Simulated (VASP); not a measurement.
# LuAs (Fm-3m) in VASP: a series of runs, part 2 of 2

VASP 6.6.1. The steps go on from the part before.

## 3. Single point, PBEsol (volume scaled by 1.03)

INCAR

```
PREC = Accurate
ENCUT = 520
EDIFF = 1E-7
ISMEAR = 0
SIGMA = 0.1
LREAL = F
LASPH = T
NELM = 80
ALGO = Normal
ISIF = 2
LWAVE = F
LCHARG = T
GGA = PS
LELF = T
LVHAR = T
NBANDS = 22
```

KPOINTS

```
Automatic mesh
0
Gamma
  12 12 12
```

POSCAR

```
LuAs
1.0
    0.0000000000      2.8326081070      2.8326081070
    2.8326081070      0.0000000000      2.8326081070
    2.8326081070      2.8326081070      0.0000000000
Lu As
1 1
Direct
    0.5000000000      0.5000000000      0.5000000000
    0.0000000000      0.0000000000      0.0000000000
```

Potentials or basis: VASP PAW PBE potentials, release 64 (Lu, As).

On the command line:

```
cat potpaw_PBE.64/Lu/POTCAR potpaw_PBE.64/As/POTCAR > POTCAR
mpirun -np 1 vasp_std > vasp.out
```

OUTCAR:

```text
PREC = Accurate
   ENCUT = 520
   EDIFF = 1E-7
   ISMEAR = 0
   LREAL = F
   LASPH = T
   NELM = 80
   ISIF = 2
   GGA = PS

 ion  position               nearest neighbor table
   1  0.500  0.500  0.500-   2 2.83   2 2.83   2 2.83   2 2.83   2 2.83   2 2.83
   2  0.000  0.000  0.000-   1 2.83   1 2.83   1 2.83   1 2.83   1 2.83   1 2.83

  LATTYP: Found a face centered cubic cell.
 ALAT       =     5.6652162140

  Lattice vectors:

 A1 = (   0.0000000000,   2.8326081070,   2.8326081070)
 A2 = (   2.8326081070,   0.0000000000,   2.8326081070)
 A3 = (   2.8326081070,   2.8326081070,   0.0000000000)

Analysis of symmetry for initial positions (statically):
=====================================================================
 Subroutine PRICEL returns:
 Original cell was already a primitive cell.

 Routine SETGRP: Setting up the symmetry group for a
 face centered cubic supercell.

 Subroutine GETGRP returns: Found 48 space group operations
 (whereof 48 operations were pure point group operations)
 out of a pool of 48 trial point group operations.

The static configuration has the point symmetry O_h .

Analysis of symmetry for dynamics (positions and initial velocities):
=====================================================================
 Subroutine PRICEL returns:
 Original cell was already a primitive cell.

 Routine SETGRP: Setting up the symmetry group for a
 face centered cubic supercell.

 Subroutine GETGRP returns: Found 48 space group operations
 (whereof 48 operations were pure point group operations)
 out of a pool of 48 trial point group operations.

The dynamic configuration has the point symmetry O_h .

 Subroutine INISYM returns: Found 48 space group operations
 (whereof 48 operations are pure point group operations),
 and found     1 'primitive' translations

[... 101 lines left out ...]
   ISYM   =      2    0-nonsym 1-usesym 2-fastsym
   POTIM  = 0.5000    time-step for ionic-motion
   TEBEG  =    0.0;   TEEND  =   0.0 temperature during run
   PSTRESS=    0.0 pullay stress
   NELECT =      30.0000    total number of electrons
   NUPDOWN=      -1.0000    fix difference up-down
   EMIN   =  10.00;   EMAX   =-10.00  energy-range for DOS
   EFERMI =   0.00;   METHOD = LEGACY
   ISMEAR =     0;   SIGMA  =   0.10  broadening in eV -4-tet -1-fermi 0-gaus
   EFERMI_NEDOS =   21; number of points for ismear=-14 and -15
   IALGO  =     38    algorithm
   IMIX   =      4    mixing-type and parameters
     AMIX     =   0.40;   BMIX     =  1.00
     AMIX_MAG =   1.60;   BMIX_MAG =  1.00
  volume/ion in A,a.u.               =      22.73       153.38
  Fermi-wavevector in a.u.,A,eV,Ry     =   1.425341  2.693504 27.641552  2.031597
  Thomas-Fermi vector in A             =   2.545735
   LORBIT       =      0    0 simple, 1 ext, 2 COOP (PROOUT), +10 PAW based schemes
   GGA     = PS    functional components
   LHFCALC =     F    Hartree Fock is set to
   AEXX    =    0.0000 exact exchange contribution
   IVDW    =     0    specifies the selected vdW correction
   LEPSILON=     F    determine dielectric tensor
   LRPA    =     F    only Hartree local field effects (RPA)
 non-spin polarized calculation
 Gauss-broadening in eV      SIGMA  =   0.10
  energy-cutoff  :      520.00
  volume of cell :       45.46
 maximum number of plane-waves:      1245
 NGX is ok and might be reduce to    30
   NGX = 15   NGY = 15   NGZ = 15

 number of electron      30.0000004 magnetization

 Free energy of the ion-electron system (eV)
  ---------------------------------------------------
  ext. energy  EPLUGINS =         0.00000000
  ---------------------------------------------------
  free energy    TOTEN  =       -12.97647331 eV

  energy without entropy =      -12.97554182  energy(sigma->0) =      -12.97600757

 E-fermi :   3.6234     XC(G=0): -10.9409

 val. band max:        3.6001573934   @ k =   0.5000   0.4167   0.0000
 cond. band min:       3.7597463501   @ k =   0.4167   0.3333   0.0000
 fundamental gap:      0.1595889567
 Fermi energy:         3.6233643657

 k-point     1 :       0.0000    0.0000    0.0000
  band No.  band energies     occupation
      1     -52.4226      2.00000
      2     -23.0581      2.00000
      3     -23.0580      2.00000
      4     -23.0580      2.00000
      5      -7.9895      2.00000
      6      -1.1998      2.00000
[... 589 lines left out ...]
     21      10.7724      0.00000
     22      13.0044      0.00000

 [... further k-points ...]
[... 5 lines left out ...]
  --------------------------------------------------------------------------------------
  -------------------------------------------------------------------------------------
  Total       -0.5733666     -0.5733666     -0.5733666     -0.0000000      0.0000000      0.0000000
  in kB      -20.2094044    -20.2094044    -20.2094044     -0.0000000      0.0000000      0.0000000
  external PRESSURE =     -20.2094044 kB  Pullay stress =       0.0000000 kB

 VOLUME and BASIS-vectors are now :
 -----------------------------------------------------------------------------
  energy-cutoff  :      520.00
  volume of cell :       45.46
      direct lattice vectors                 reciprocal lattice vectors
     0.000000000  2.832608107  2.832608107    -0.176515770  0.176515770  0.176515770
     2.832608107  0.000000000  2.832608107     0.176515770 -0.176515770  0.176515770
     2.832608107  2.832608107  0.000000000     0.176515770  0.176515770 -0.176515770

 POSITION                                       TOTAL-FORCE (eV/Angst)
 -----------------------------------------------------------------------------------
      2.83261      2.83261      2.83261         0.000000     -0.000000     -0.000000
      0.00000      0.00000      0.00000        -0.000000      0.000000      0.000000
 -----------------------------------------------------------------------------------
    total drift:                                0.000000     -0.000000      0.000000

  FREE ENERGIE OF THE ION-ELECTRON SYSTEM (eV)
  ---------------------------------------------------
  free  energy   TOTEN  =       -12.9764733107 eV

  energy  without entropy=      -12.9755418232  energy(sigma->0) =      -12.97600757
```

OSZICAR:

```text
N       E                     dE             d eps       ncg     rms          rms(c)
DAV:   1     0.133848201091E+03    0.13385E+03   -0.12324E+04  4260   0.427E+03
DAV:   2    -0.347096503016E+00   -0.13420E+03   -0.12824E+03  3584   0.487E+02
DAV:   3    -0.128119149383E+02   -0.12465E+02   -0.12276E+02  4468   0.839E+01
DAV:   4    -0.133903836000E+02   -0.57847E+00   -0.57283E+00  4722   0.144E+01
DAV:   5    -0.134018209573E+02   -0.11437E-01   -0.11434E-01  4102   0.189E+00    0.604E+00
DAV:   6    -0.130164439049E+02    0.38538E+00   -0.76314E-01  5268   0.291E+01    0.303E+00
DAV:   7    -0.129804273204E+02    0.36017E-01   -0.22674E-01  4438   0.332E+00    0.104E+00
DAV:   8    -0.129763744183E+02    0.40529E-02   -0.26608E-02  4994   0.211E+00    0.153E-01
DAV:   9    -0.129763880993E+02   -0.13681E-04   -0.13281E-03  4894   0.573E-01    0.807E-02
DAV:  10    -0.129764808406E+02   -0.92741E-04   -0.28841E-04  4462   0.153E-01    0.259E-02
DAV:  11    -0.129764735910E+02    0.72496E-05   -0.42157E-05  4820   0.650E-02    0.578E-03
DAV:  12    -0.129764736254E+02   -0.34464E-07   -0.29951E-06  4202   0.131E-02    0.320E-03
DAV:  13    -0.129764733668E+02    0.25865E-06   -0.49698E-07  4298   0.560E-03    0.822E-04
DAV:  14    -0.129764733107E+02    0.56025E-07   -0.67720E-08  2404   0.433E-03
   1 F= -.12976473E+02 E0= -.12976008E+02  d E =-.931488E-03
```

It took 81 s on 1 thread of Intel Xeon Platinum 8259CL at 2.50GHz (Skylake/Cascade Lake), shared host; peak memory 0.23 GiB.

What came out:

| Property | Result |
| --- | --- |
| Free energy | -12.9765 eV |
| Pressure | -2.0 GPa |
| Band gap on the k mesh | zero (band 15 reaches 4.28 eV, above the bottom of band 16 at 3.04 eV) |

Levels at points of the mesh, in eV from the Fermi level:
| k point | band 11 | band 12 | band 13 | band 14 | band 15 | band 16 | band 17 | band 18 | band 19 | band 20 |
| --- | --- | --- | --- | --- | --- | --- | --- | --- | --- | --- |
| (0.00, 0.00, 0.00) | -4.74 | -4.74 | 0.66 | 0.66 | 0.66 | 1.47 | 1.47 | 1.47 | 2.40 | 2.40 |
| (0.50, 0.00, 0.00) | -4.75 | -4.74 | -4.73 | -2.13 | -2.13 | 3.71 | 4.16 | 4.16 | 4.20 | 7.29 |
| (0.50, 0.50, 0.00) | -4.76 | -4.75 | -3.31 | -0.86 | -0.86 | -0.59 | 2.84 | 3.58 | 5.07 | 5.07 |

Caveat: the cell differs from its parent crystal (volume scaled by 1.03); the PAW data sets were made with another functional, which shifts forces and pressure a little; spin-orbit coupling is left out, which moves the levels of the heavy elements.

## 4. Single point, PBEsol

This run uses another cell than the first one, of 22.86 Å³/atom, 1.068 times its volume.

INCAR, as its differences from that of step 3:

```diff
@@ -2,3 +2,3 @@
 ENCUT = 520
-EDIFF = 1E-7
+EDIFF = 1E-6
 ISMEAR = 0
@@ -7,3 +7,3 @@
 LASPH = T
-NELM = 80
+NELM = 60
 ALGO = Normal
```

KPOINTS is that of step 3.

POSCAR

```
LuAs
1.0
    0.0000000000      2.8381907470      2.8381907470
    2.8381907470      0.0000000000      2.8381907470
    2.8381907470      2.8381907470      0.0000000000
Lu As
1 1
Direct
    0.5000000000      0.5000000000      0.5000000000
    0.0000000000      0.0000000000      0.0000000000
```

On the command line:

```
cat potpaw_PBE.64/Lu/POTCAR potpaw_PBE.64/As/POTCAR > POTCAR
mpirun -np 1 vasp_std > vasp.out
```

Wall time 67 s (1 thread of Intel Xeon Platinum 8259CL at 2.50GHz (Skylake/Cascade Lake), shared host); peak memory 0.23 GiB.

Results (log left out):

- Free energy: -12.9728 eV
- Pressure: -2.4 GPa
- Band gap on the k mesh: zero (band 15 reaches 4.23 eV, above the bottom of band 16 at 3.02 eV)

Levels at points of the mesh, in eV from the Fermi level:
```tsv
k point	band 12	band 13	band 14	band 15	band 16	band 17	band 18	band 19
(0.00, 0.00, 0.00)	-4.76	0.64	0.64	0.64	1.47	1.47	1.47	2.38
(0.50, 0.00, 0.00)	-4.76	-4.75	-2.12	-2.12	3.69	4.14	4.14	4.17
(0.50, 0.50, 0.00)	-4.78	-3.31	-0.87	-0.87	-0.58	2.80	3.56	5.04
```

Caveat: the PAW data sets were made with another functional, which shifts forces and pressure a little; spin-orbit coupling is left out, which moves the levels of the heavy elements.

## 5. Single point, PBEsol (volume scaled by 1.06)

INCAR

```
ALGO = Normal ; EDIFF = 1E-7
ENCUT = 520 ; GGA = PS
ISIF = 2 ; ISMEAR = 0
LASPH = True ; LCHARG = True
LELF = True ; LREAL = False
LVHAR = True ; LWAVE = False
NBANDS = 22 ; NELM = 100
PREC = Accurate ; SIGMA = 0.1
```

KPOINTS

```
k-points
0
Gamma
  12 12 12
```

POSCAR

```
LuAs
1.0
    0.0000000000      2.8598463944      2.8598463944
    2.8598463944      0.0000000000      2.8598463944
    2.8598463944      2.8598463944      0.0000000000
Lu As
1 1
Direct
    0.5000000000      0.5000000000      0.5000000000
    0.0000000000      0.0000000000      0.0000000000
```

Potentials or basis: VASP PAW PBE potentials, release 64 (Lu, As).

On the command line:

```
cat potpaw_PBE.64/Lu/POTCAR potpaw_PBE.64/As/POTCAR > POTCAR
mpirun -np 1 vasp_std > vasp.out
```

OUTCAR:

```text
EDIFF = 1E-7
   ENCUT = 520
   GGA = PS
   ISIF = 2
   ISMEAR = 0
   LASPH = True
   LREAL = False
   NELM = 100
   PREC = Accurate

 ion  position               nearest neighbor table
   1  0.500  0.500  0.500-   2 2.86   2 2.86   2 2.86   2 2.86   2 2.86   2 2.86
   2  0.000  0.000  0.000-   1 2.86   1 2.86   1 2.86   1 2.86   1 2.86   1 2.86

  LATTYP: Found a face centered cubic cell.
 ALAT       =     5.7196927888

  Lattice vectors:

 A1 = (   0.0000000000,   2.8598463944,   2.8598463944)
 A2 = (   2.8598463944,   0.0000000000,   2.8598463944)
 A3 = (   2.8598463944,   2.8598463944,   0.0000000000)

Analysis of symmetry for initial positions (statically):
=====================================================================
 Subroutine PRICEL returns:
 Original cell was already a primitive cell.

 Routine SETGRP: Setting up the symmetry group for a
 face centered cubic supercell.

 Subroutine GETGRP returns: Found 48 space group operations
 (whereof 48 operations were pure point group operations)
 out of a pool of 48 trial point group operations.

The static configuration has the point symmetry O_h .

Analysis of symmetry for dynamics (positions and initial velocities):
=====================================================================
 Subroutine PRICEL returns:
 Original cell was already a primitive cell.

 Routine SETGRP: Setting up the symmetry group for a
 face centered cubic supercell.

 Subroutine GETGRP returns: Found 48 space group operations
 (whereof 48 operations were pure point group operations)
 out of a pool of 48 trial point group operations.

The dynamic configuration has the point symmetry O_h .

 Subroutine INISYM returns: Found 48 space group operations
 (whereof 48 operations are pure point group operations),
 and found     1 'primitive' translations

[... 104 lines left out ...]
   PSTRESS=    0.0 pullay stress
   NELECT =      30.0000    total number of electrons
   NUPDOWN=      -1.0000    fix difference up-down
   EMIN   =  10.00;   EMAX   =-10.00  energy-range for DOS
   EFERMI =   0.00;   METHOD = LEGACY
   ISMEAR =     0;   SIGMA  =   0.10  broadening in eV -4-tet -1-fermi 0-gaus
   EFERMI_NEDOS =   21; number of points for ismear=-14 and -15
   IALGO  =     38    algorithm
   IMIX   =      4    mixing-type and parameters
     AMIX     =   0.40;   BMIX     =  1.00
     AMIX_MAG =   1.60;   BMIX_MAG =  1.00
  volume/ion in A,a.u.               =      23.39       157.84
  Fermi-wavevector in a.u.,A,eV,Ry     =   1.411765  2.667850 27.117522  1.993082
  Thomas-Fermi vector in A             =   2.533583
   LORBIT       =      0    0 simple, 1 ext, 2 COOP (PROOUT), +10 PAW based schemes
   GGA     = PS    functional components
   LHFCALC =     F    Hartree Fock is set to
   AEXX    =    0.0000 exact exchange contribution
   IVDW    =     0    specifies the selected vdW correction
   LEPSILON=     F    determine dielectric tensor
   LRPA    =     F    only Hartree local field effects (RPA)
 non-spin polarized calculation
 Gauss-broadening in eV      SIGMA  =   0.10
  energy-cutoff  :      520.00
  volume of cell :       46.78
 maximum number of plane-waves:      1283
   NGX = 15   NGY = 15   NGZ = 15

 number of electron      30.0000012 magnetization

 Free energy of the ion-electron system (eV)
  ---------------------------------------------------
  ext. energy  EPLUGINS =         0.00000000
  ---------------------------------------------------
  free energy    TOTEN  =       -12.95119222 eV

  energy without entropy =      -12.95007740  energy(sigma->0) =      -12.95063481

 E-fermi :   3.4760     XC(G=0): -10.8012

 val. band max:        3.4601138849   @ k =   0.5000   0.4167   0.0000
 cond. band min:       3.5817238836   @ k =   0.0833   0.0000   0.0000
 fundamental gap:      0.1216099987
 Fermi energy:         3.4760476417

 k-point     1 :       0.0000    0.0000    0.0000
  band No.  band energies     occupation
      1     -52.6943      2.00000
      2     -23.3228      2.00000
      3     -23.3228      2.00000
      4     -23.3228      2.00000
      5      -8.0364      2.00000
      6      -1.4458      2.00000
[... 589 lines left out ...]
     21      10.4161      0.00000
     22      12.5938      0.00000

 [... further k-points ...]
[... 5 lines left out ...]
  --------------------------------------------------------------------------------------
  -------------------------------------------------------------------------------------
  Total       -1.2125763     -1.2125763     -1.2125763      0.0000000      0.0000000      0.0000000
  in kB      -41.5299638    -41.5299638    -41.5299638      0.0000000      0.0000000      0.0000000
  external PRESSURE =     -41.5299638 kB  Pullay stress =       0.0000000 kB

 VOLUME and BASIS-vectors are now :
 -----------------------------------------------------------------------------
  energy-cutoff  :      520.00
  volume of cell :       46.78
      direct lattice vectors                 reciprocal lattice vectors
     0.000000000  2.859846394  2.859846394    -0.174834565  0.174834565  0.174834565
     2.859846394  0.000000000  2.859846394     0.174834565 -0.174834565  0.174834565
     2.859846394  2.859846394  0.000000000     0.174834565  0.174834565 -0.174834565

 POSITION                                       TOTAL-FORCE (eV/Angst)
 -----------------------------------------------------------------------------------
      2.85985      2.85985      2.85985        -0.000000     -0.000000     -0.000000
      0.00000      0.00000      0.00000         0.000000      0.000000      0.000000
 -----------------------------------------------------------------------------------
    total drift:                                0.000000     -0.000000      0.000000

  FREE ENERGIE OF THE ION-ELECTRON SYSTEM (eV)
  ---------------------------------------------------
  free  energy   TOTEN  =       -12.9511922154 eV

  energy  without entropy=      -12.9500773995  energy(sigma->0) =      -12.95063481
```

It took 84 s on 1 thread of Intel Xeon Platinum 8259CL at 2.50GHz (Skylake/Cascade Lake), shared host; peak memory 0.23 GiB.

Results:

```yaml
Free_energy: -12.9512 eV
Pressure: -4.2 GPa
Band_gap_on_the_k_mesh: zero (band 15 reaches 4.05 eV, above the bottom of band 16 at 2.94 eV)
```

Levels at points of the mesh, in eV from the Fermi level:
| k point | band 11 | band 12 | band 13 | band 14 | band 15 | band 16 | band 17 | band 18 | band 19 | band 20 |
| --- | --- | --- | --- | --- | --- | --- | --- | --- | --- | --- |
| (0.00, 0.00, 0.00) | -4.85 | -4.85 | 0.58 | 0.58 | 0.58 | 1.46 | 1.46 | 1.46 | 2.34 | 2.34 |
| (0.50, 0.00, 0.00) | -4.86 | -4.85 | -4.84 | -2.10 | -2.10 | 3.60 | 4.05 | 4.05 | 4.06 | 7.13 |
| (0.50, 0.50, 0.00) | -4.86 | -4.86 | -3.30 | -0.91 | -0.91 | -0.54 | 2.66 | 3.48 | 4.91 | 4.91 |

Caveat: the cell differs from its parent crystal (volume scaled by 1.06); the PAW data sets were made with another functional, which shifts forces and pressure a little; spin-orbit coupling is left out, which moves the levels of the heavy elements.

## 6. Overview

| cell | gap on the mesh (eV) | pressure (GPa) |
| --- | --- | --- |
| a = 3.927 Å, angles 60.0°, 2 atoms | none | 3.3 |
| a = 4.006 Å, angles 60.0°, 2 atoms | none | -2.0 |
| a = 4.014 Å, angles 60.0°, 2 atoms | none | -2.4 |
| a = 4.044 Å, angles 60.0°, 2 atoms | none | -4.2 |

Alike in all rows: task single point; level PBEsol; potentials or basis VASP PAW PBE potentials, release 64 (Lu, As); no spin polarisation; k mesh 12 × 12 × 12; cutoff (eV) 520; smearing gaussian 0.1 eV.

Caveats: the PAW data sets were made with another functional, which shifts forces and pressure a little; spin-orbit coupling is left out, which moves the levels of the heavy elements.

Absolute energies hang on the potentials; compare differences alone.
